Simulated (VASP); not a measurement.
Sr3Mg:

```
Sr Mg
1.0
     5.65022    0.00000    0.00000
     0.00000    5.65022    0.00000
     0.00000    0.00000    5.65022
Sr Mg
3 1
Cartesian
  2.8251 2.8251 0.0000
  2.8251 0.0000 2.8251
  0.0000 2.8251 2.8251
  0.0000 0.0000 0.0000
```

```yaml
Program: VASP 6.6.1
Task: relaxation of cell and atoms
Functional: PBEsol
Dispersion: D3(BJ)
Potentials_or_basis: VASP PAW PBE potentials, release 64 (Sr_sv, Mg)
Cutoff: 600 eV
k_mesh: 5 × 5 × 5
Occupations: gaussian, width 0.1 eV
Spin: no spin polarisation
```

At the start: pressure -1.5 GPa; volume 45.10 Å³/atom.

Where does the relaxation end?

Over 4 steps the energy falls by 23.7 meV/atom and the volume is 40.47 Å³/atom (-10.3 %); space group Pm-3m (No. 221, to 0.05 Å).

Step by step:
```csv
step,energy change (eV),largest force (eV/Å),pressure (GPa),volume (Å³)
1,0.0000,0.0000,-1.52,180.38
2,-0.0774,0.0000,-0.72,169.47
3,-0.0948,0.0000,-0.07,162.58
4,-0.0950,0.0000,0.00,161.88
```

Final structure:
```
Sr Mg
1.0
     5.45001    0.00000    0.00000
     0.00000    5.45001    0.00000
     0.00000    0.00000    5.45001
Sr Mg
3 1
Direct
  0.50000 0.50000 0.00000
  0.50000 0.00000 0.50000
  0.00000 0.50000 0.50000
  0.00000 0.00000 0.00000
```

Caveat: the PAW data sets were made with another functional, which shifts forces and pressure a little; pairwise dispersion overbinds metals, which lowers pressure and volume.

Timing: the PBEsol+D3(BJ) cell relaxation behind this (4 atoms in its input) took 2.5 min (wall time) on one MPI rank of Intel Xeon 6975P-C. Command: `mpirun -np 1 vasp_std > vasp.out`. The host was shared with other jobs.
